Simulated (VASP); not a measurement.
# TaRe (Cmmm) in VASP: single point with PBEsol

Aim: the single point of TaRe with PBEsol.

Everything below comes from runs of VASP 6.6.1. Logs are shortened: lines on timing, memory, paths and dates and some standing lists are left out, and cuts for length are marked.

## Step 1: The cell of the first run

It takes space group Cmmm (No. 65, orthorhombic). The conventional cell has a = 3.096 Å, b = 4.401 Å, c = 4.691 Å, α = 90.00°, β = 90.00°, γ = 90.00°. Ta (site symmetry mmm) has 6 Ta at 2.69 to 3.10 Å and 8 Re at 2.81 to 3.22 Å within 3.5 Å. Within 3.5 Å of Re (site symmetry mmm) lie 6 Re at 2.69 to 3.10 Å and 8 Ta at 2.81 to 3.22 Å.

## Step 2: Single point, PBEsol (strained)

Contents of INCAR:

```
PREC = Accurate
ENCUT = 520
EDIFF = 1E-7
ISMEAR = 0
SIGMA = 0.1
LREAL = F
LASPH = T
NELM = 100
ALGO = Normal
ISIF = 2
LWAVE = F
LCHARG = F
GGA = PS
NBANDS = 16
```

Contents of KPOINTS:

```
regular mesh
0
Gamma
  16 16 10
```

Contents of POSCAR:

```
TaRe
1.0
    1.5482352830     -2.2004674994      0.0000000000
    1.5482352830      2.2004674994      0.0000000000
    0.0000000000      0.0000000000      4.6908738926
Ta Re
1 1
Direct
    0.5000000000      0.5000000000      0.5000000000
    0.0000000000      0.0000000000      0.0000000000
```

Potentials or basis: VASP PAW PBE potentials, release 64 (Ta_pv, Re).

Launch:

```
$ cat potpaw_PBE.64/Ta_pv/POTCAR potpaw_PBE.64/Re/POTCAR > POTCAR
$ mpirun -np 1 vasp_std > vasp.out
```

OUTCAR:

```text
PREC = Accurate
   ENCUT = 520
   EDIFF = 1E-7
   ISMEAR = 0
   LREAL = F
   LASPH = T
   NELM = 100
   ISIF = 2
   GGA = PS

 ion  position               nearest neighbor table
   1  0.500  0.500  0.500-   2 2.81   2 2.81   2 2.81   2 2.81   2 3.22   2 3.22   2 3.22   2 3.22

   2  0.000  0.000  0.000-   1 2.81   1 2.81   1 2.81   1 2.81   1 3.22   1 3.22   1 3.22   1 3.22

  LATTYP: Found a base centered orthorhombic cell.
 ALAT       =     3.0964705660
 B/A-ratio  =     1.4212746109
 C/A-ratio  =     1.5149098926

  Lattice vectors:

 A1 = (   1.5482352830,  -2.2004674994,   0.0000000000)
 A2 = (   1.5482352830,   2.2004674994,   0.0000000000)
 A3 = (   0.0000000000,   0.0000000000,   4.6908738926)

Analysis of symmetry for initial positions (statically):
=====================================================================
 Subroutine PRICEL returns:
 Original cell was already a primitive cell.

 Routine SETGRP: Setting up the symmetry group for a
 base centered orthorhombic supercell.

 Subroutine GETGRP returns: Found  8 space group operations
 (whereof  8 operations were pure point group operations)
 out of a pool of  8 trial point group operations.

The static configuration has the point symmetry D_2h.

Analysis of symmetry for dynamics (positions and initial velocities):
=====================================================================
 Subroutine PRICEL returns:
 Original cell was already a primitive cell.

 Routine SETGRP: Setting up the symmetry group for a
 base centered orthorhombic supercell.

 Subroutine GETGRP returns: Found  8 space group operations
 (whereof  8 operations were pure point group operations)
 out of a pool of  8 trial point group operations.

The dynamic configuration has the point symmetry D_2h.

 Subroutine INISYM returns: Found  8 space group operations
 (whereof  8 operations are pure point group operations),
 and found     1 'primitive' translations

----------------------------------------------------------------------------------------

                                     Primitive cell

  volume of cell :      31.9621

  direct lattice vectors                    reciprocal lattice vectors
     1.548235283 -2.200467499  0.000000000     0.322948331 -0.227224442  0.000000000
     1.548235283  2.200467499  0.000000000     0.322948331  0.227224442  0.000000000
     0.000000000  0.000000000  4.690873893     0.000000000  0.000000000  0.213179894

  length of vectors
     2.690555650  2.690555650  4.690873893     0.394875387  0.394875387  0.213179894

  position of ions in fractional coordinates (direct lattice)
     0.500000000  0.500000000  0.500000000
     0.000000000  0.000000000  0.000000000

  ion indices of the primitive-cell ions
   primitive index   ion index
                 1           1
                 2           2

----------------------------------------------------------------------------------------

 KPOINTS: regular mesh

Automatic generation of k-mesh.
 Grid dimensions read from file:
 generate k-points for:   16   16   10

 Generating k-lattice:

  Cartesian coordinates                     Fractional coordinates (reciprocal lattice)
     0.020184271 -0.014201528  0.000000000     0.062500000 -0.000000000  0.000000000
     0.020184271  0.014201528  0.000000000    -0.000000000  0.062500000  0.000000000
     0.000000000  0.000000000  0.021317989     0.000000000  0.000000000  0.100000000

  Length of vectors
     0.024679712  0.024679712  0.021317989

  Shift w.r.t. Gamma in fractional coordinates (k-lattice)
     0.000000000  0.000000000  0.000000000

 Subroutine IBZKPT returns following result:
 ===========================================

 Found    438 irreducible k-points:

 Following reciprocal coordinates:
            Coordinates               Weight
  0.000000  0.000000  0.000000      1.000000
  0.062500 -0.000000  0.000000      4.000000
  0.125000 -0.000000  0.000000      4.000000
  0.187500 -0.000000  0.000000      4.000000
  0.250000 -0.000000  0.000000      4.000000
  0.312500 -0.000000  0.000000      4.000000
[... 16 lines left out ...]
 -0.125000  0.062500  0.000000      4.000000
 -0.062500  0.062500  0.000000      2.000000
 [... further k-points ...]
   k-points           NKPTS =    438   k-points in BZ     NKDIM =    438   number of bands    NBANDS=     16
   number of dos      NEDOS =    301   number of ions     NIONS =      2
   total plane-waves  NPLWV =  14400
   dimension x,y,z NGX =    20 NGY =   20 NGZ =   36
   dimension x,y,z NGXF=    40 NGYF=   40 NGZF=   72
   ions per type =               1   1
   NGX,Y,Z   is equivalent  to a cutoff of  12.36, 12.36, 12.76 a.u.
   NGXF,Y,Z  is equivalent  to a cutoff of  24.72, 24.72, 25.52 a.u.
 SYSTEM =  unknown system
   PREC   = accura    normal or accurate (medium, high low for compatibility)
   ISTART =      0    job   : 0-new  1-cont  2-samecut
   ICHARG =      2    charge: 1-file 2-atom 10-const
   ISPIN  =      1    spin polarized calculation?
   LNONCOLLINEAR =      F non collinear calculations
   LSORBIT =      F    spin-orbit coupling
   LASPH  =      T    aspherical Exc in radial PAW
   ENCUT  =  520.0 eV  38.22 Ry    6.18 a.u.   5.00  5.00  8.72*2*pi/ulx,y,z
   NELM   =    100;   NELMIN=  2; NELMDL= -5     # of ELM steps
   EDIFF  = 0.1E-06   stopping-criterion for ELM
   LREAL  =      F    real-space projection
   EDIFFG = 0.1E-05   stopping-criterion for IOM
   NSW    =      0    number of steps for IOM
   IBRION =     -1    ionic relax: 0-MD 1-quasi-New 2-CG
   NFREE  =      0    steps in history (QN), initial steepest desc. (CG)
   ISIF   =      2    stress and relaxation
   ISYM   =      2    0-nonsym 1-usesym 2-fastsym
   POTIM  = 0.5000    time-step for ionic-motion
   TEBEG  =    0.0;   TEEND  =   0.0 temperature during run
   PSTRESS=    0.0 pullay stress
   NELECT =      18.0000    total number of electrons
   NUPDOWN=      -1.0000    fix difference up-down
   EMIN   =  10.00;   EMAX   =-10.00  energy-range for DOS
   EFERMI =   0.00;   METHOD = LEGACY
   ISMEAR =     0;   SIGMA  =   0.10  broadening in eV -4-tet -1-fermi 0-gaus
   EFERMI_NEDOS =   21; number of points for ismear=-14 and -15
   IALGO  =     38    algorithm
   IMIX   =      4    mixing-type and parameters
     AMIX     =   0.40;   BMIX     =  1.00
     AMIX_MAG =   1.60;   BMIX_MAG =  1.00
  volume/ion in A,a.u.               =      15.98       107.85
  Fermi-wavevector in a.u.,A,eV,Ry     =   1.351929  2.554775 24.867519  1.827711
  Thomas-Fermi vector in A             =   2.479310
   LORBIT       =      0    0 simple, 1 ext, 2 COOP (PROOUT), +10 PAW based schemes
   GGA     = PS    functional components
   LHFCALC =     F    Hartree Fock is set to
   AEXX    =    0.0000 exact exchange contribution
   IVDW    =     0    specifies the selected vdW correction
   LEPSILON=     F    determine dielectric tensor
   LRPA    =     F    only Hartree local field effects (RPA)
 non-spin polarized calculation
 Gauss-broadening in eV      SIGMA  =   0.10
  energy-cutoff  :      520.00
  volume of cell :       31.96
 maximum number of plane-waves:       884
   NGX =  9   NGY =  9   NGZ = 17

 number of electron      17.9999999 magnetization

 Free energy of the ion-electron system (eV)
  ---------------------------------------------------
  ext. energy  EPLUGINS =         0.00000000
  ---------------------------------------------------
  free energy    TOTEN  =       -26.18440585 eV

  energy without entropy =      -26.17891822  energy(sigma->0) =      -26.18166204

 E-fermi :   7.1325     XC(G=0): -13.3638

 val. band max:        7.1231579947   @ k =  -0.2500   0.1875   0.2000
 cond. band min:       7.1328829504   @ k =   0.4375  -0.0000   0.5000
 fundamental gap:      0.0097249557
 Fermi energy:         7.1325217509

 k-point     1 :       0.0000    0.0000    0.0000
  band No.  band energies     occupation
      1     -27.1002      2.00000
      2     -26.3242      2.00000
      3     -26.0602      2.00000
      4      -2.3678      2.00000
      5       0.9321      2.00000
      6       3.4240      2.00000
[... 8 lines left out ...]
     15      13.3017      0.00000
     16      17.2911      0.00000

 k-point     2 :       0.0625   -0.0000    0.0000
  band No.  band energies     occupation
      1     -27.0934      2.00000
      2     -26.3587      2.00000
      3     -26.0914      2.00000
      4      -2.2194      2.00000
      5       1.0820      2.00000
      6       3.4615      2.00000
[... 8 lines left out ...]
     15      13.4841      0.00000
     16      17.1478      0.00000

 k-point     3 :       0.1250   -0.0000    0.0000
  band No.  band energies     occupation
      1     -27.0739      2.00000
      2     -26.4870      2.00000
      3     -26.1473      2.00000
      4      -1.7912      2.00000
      5       1.4961      2.00000
      6       3.5606      2.00000
[... 8 lines left out ...]
     15      14.0769      0.00000
     16      16.7391      0.00000

 k-point     4 :       0.1875   -0.0000    0.0000
  band No.  band energies     occupation
      1     -27.0447      2.00000
      2     -26.7165      2.00000
      3     -26.1857      2.00000
      4      -1.1321      2.00000
      5       2.0520      2.00000
      6       3.7144      2.00000
[... 8 lines left out ...]
     15      15.0412      0.00000
     16      16.1346      0.00000
[... 324 lines left out ...]
 k-point    22 :      -0.1875    0.0625    0.0000
  band No.  band energies     occupation
      1     -27.0423      2.00000
      2     -26.6642      2.00000
      3     -26.2252      2.00000
      4      -1.2593      2.00000
      5       1.9475      2.00000
      6       3.9499      2.00000
[... 8 lines left out ...]
     15      14.4095      0.00000
     16      16.5707      0.00000

 k-point    23 :      -0.1250    0.0625    0.0000
  band No.  band energies     occupation
      1     -27.0704      2.00000
      2     -26.4428      2.00000
      3     -26.1990      2.00000
      4      -1.8379      2.00000
      5       1.4338      2.00000
      6       3.8133      2.00000
[... 8 lines left out ...]
     15      13.5025      0.00000
     16      17.0313      0.00000

 k-point    24 :      -0.0625    0.0625    0.0000
  band No.  band energies     occupation
      1     -27.0883      2.00000
      2     -26.3522      2.00000
      3     -26.1332      2.00000
      4      -2.1706      2.00000
      5       1.1204      2.00000
      6       3.6130      2.00000
[... 8 lines left out ...]
     15      13.2330      0.00000
     16      17.2315      0.00000

 [... further k-points ...]

------------------------ aborting loop because EDIFF is reached ----------------------------------------

  FORCE on cell =-STRESS in cart. coord.  units (eV):
  Direction    XX          YY          ZZ          XY          YZ          ZX
  --------------------------------------------------------------------------------------
  -------------------------------------------------------------------------------------
  Total        1.1451328      1.2865699     -3.0904059     -0.0000000      0.0000000      0.0000000
  in kB       57.4024954     64.4923648   -154.9139143     -0.0000000      0.0000000      0.0000000
  external PRESSURE =     -11.0063514 kB  Pullay stress =       0.0000000 kB

 VOLUME and BASIS-vectors are now :
 -----------------------------------------------------------------------------
  energy-cutoff  :      520.00
  volume of cell :       31.96
      direct lattice vectors                 reciprocal lattice vectors
     1.548235283 -2.200467499  0.000000000     0.322948331 -0.227224442  0.000000000
     1.548235283  2.200467499  0.000000000     0.322948331  0.227224442  0.000000000
     0.000000000  0.000000000  4.690873893     0.000000000  0.000000000  0.213179894

 POSITION                                       TOTAL-FORCE (eV/Angst)
 -----------------------------------------------------------------------------------
      1.54824      0.00000      2.34544         0.000000     -0.000000      0.000000
      0.00000      0.00000      0.00000        -0.000000      0.000000      0.000000
 -----------------------------------------------------------------------------------
    total drift:                                0.000000      0.000000      0.000000

  FREE ENERGIE OF THE ION-ELECTRON SYSTEM (eV)
  ---------------------------------------------------
  free  energy   TOTEN  =       -26.1844058501 eV

  energy  without entropy=      -26.1789182241  energy(sigma->0) =      -26.18166204
```

It took 3.3 min on 1 thread of Intel Xeon Platinum 8259CL at 2.50GHz (Skylake/Cascade Lake), shared host; peak memory 0.35 GiB.

What came out:

```
Free energy            : -26.1844 eV
Pressure               : -1.1 GPa
Band gap on the k mesh : zero (bands 9 and 10 overlap by 2.50 eV)
```

Levels at points of the mesh, in eV from the Fermi level:
```csv
k point,band 6,band 7,band 8,band 9,band 10,band 11,band 12,band 13
"(0.00, 0.00, 0.00)",-3.71,-1.55,-1.00,-0.64,0.20,0.88,1.51,3.61
"(0.50, 0.00, 0.00)",-3.89,-2.87,-2.32,-1.62,0.83,2.00,3.67,5.36
"(0.50, 0.50, 0.00)",-5.51,-3.03,1.12,1.32,2.47,4.25,4.73,5.30
"(0.00, 0.00, 0.50)",-3.45,-2.70,-1.46,-1.43,0.50,0.67,1.45,3.34
"(0.50, 0.00, 0.50)",-4.03,-3.13,0.51,1.25,1.46,1.81,3.50,4.90
"(0.50, 0.50, 0.50)",-4.07,-3.16,-1.32,-0.70,0.69,1.27,4.27,6.76
```

Caveat: the cell differs from its parent crystal (strained); the PAW data sets were made with another functional, which shifts forces and pressure a little; spin-orbit coupling is left out, which moves the levels of the heavy elements.
